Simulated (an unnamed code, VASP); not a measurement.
Two plane-wave programs on CuCl2

```xyz
3
Lattice="4.4596 0.0000 0.0000 0.0000 4.4596 0.0000 0.0000 0.0000 4.2594" Properties=species:S:1:pos:R:3 pbc="T T T"
Cu    0.0000    0.0000    0.0000
Cl    0.0000    2.2298    0.0000
Cl    2.2298    0.0000    0.0000
```

Change from the starting cell: volume scaled by 0.96.

Alike in both runs: task single point; functional PBEsol; k mesh 6 × 6 × 6; occupations fermi-dirac, width 0.05 eV; no spin polarisation.

|  | VASP | unnamed code |
| --- | --- | --- |
| version | VASP 6.6.1 | unnamed code |
| potentials or method | VASP PAW PBE potentials, release 64 (Cu, Cl) | unnamed-code PAW |
| plane-wave cutoff (eV) | 520 | 420 |
| valence electrons in the cell | 25 | 33 |

|  | VASP | unnamed code | unnamed code less VASP |
| --- | --- | --- | --- |
| gap on the k mesh at the Fermi level (eV) | none | none | - |
| pressure (GPa) | -0.1 | -0.2 | -0.05 |
| largest component of the traceless stress (GPa) | 0.17 | 0.26 | +0.092 |

A gap of «none» marks a metal or a gap that the smearing closes. With one functional, cell and mesh, what is left measures potentials, basis and numerics. The two sets of potentials don't hold the same shells in valence.

Caveats: this functional lacks dispersion, which binds the layers, so the pressure and a relaxed spacing across them are unreliable; an odd number of electrons without spin polarisation forces a metal; a magnetic or distorted state may lie lower; the run has no spin polarisation; semilocal functionals often make such compounds metallic where correlation or magnetic order opens a gap, which also shifts bond lengths; the PAW data sets were made with another functional, which shifts forces and pressure a little (VASP); the PAW data sets come from PBE, with cores solved anew for the run's functional, which leaves a small shift of forces and pressure (unnamed code).

How long it took:

|  | VASP | unnamed code |
| --- | --- | --- |
| wall time | not given | 3.3 s |
| run on | 1 core | 1 thread |
| processor | Intel Xeon 6975P-C (Granite Rapids) | Intel Xeon at 2.3 GHz |
| launch command | `mpirun -np 1 vasp_std > vasp.out` | `dft run input.yaml --threads 1 --pin off --max-ram 3584MiB --backend cpu --events-out ev --progress --plain --runs-dir out` |

Each run was timed once on a host shared with other jobs, which can slow it. A time includes anything else that the run computed. The unnamed code was a development build.
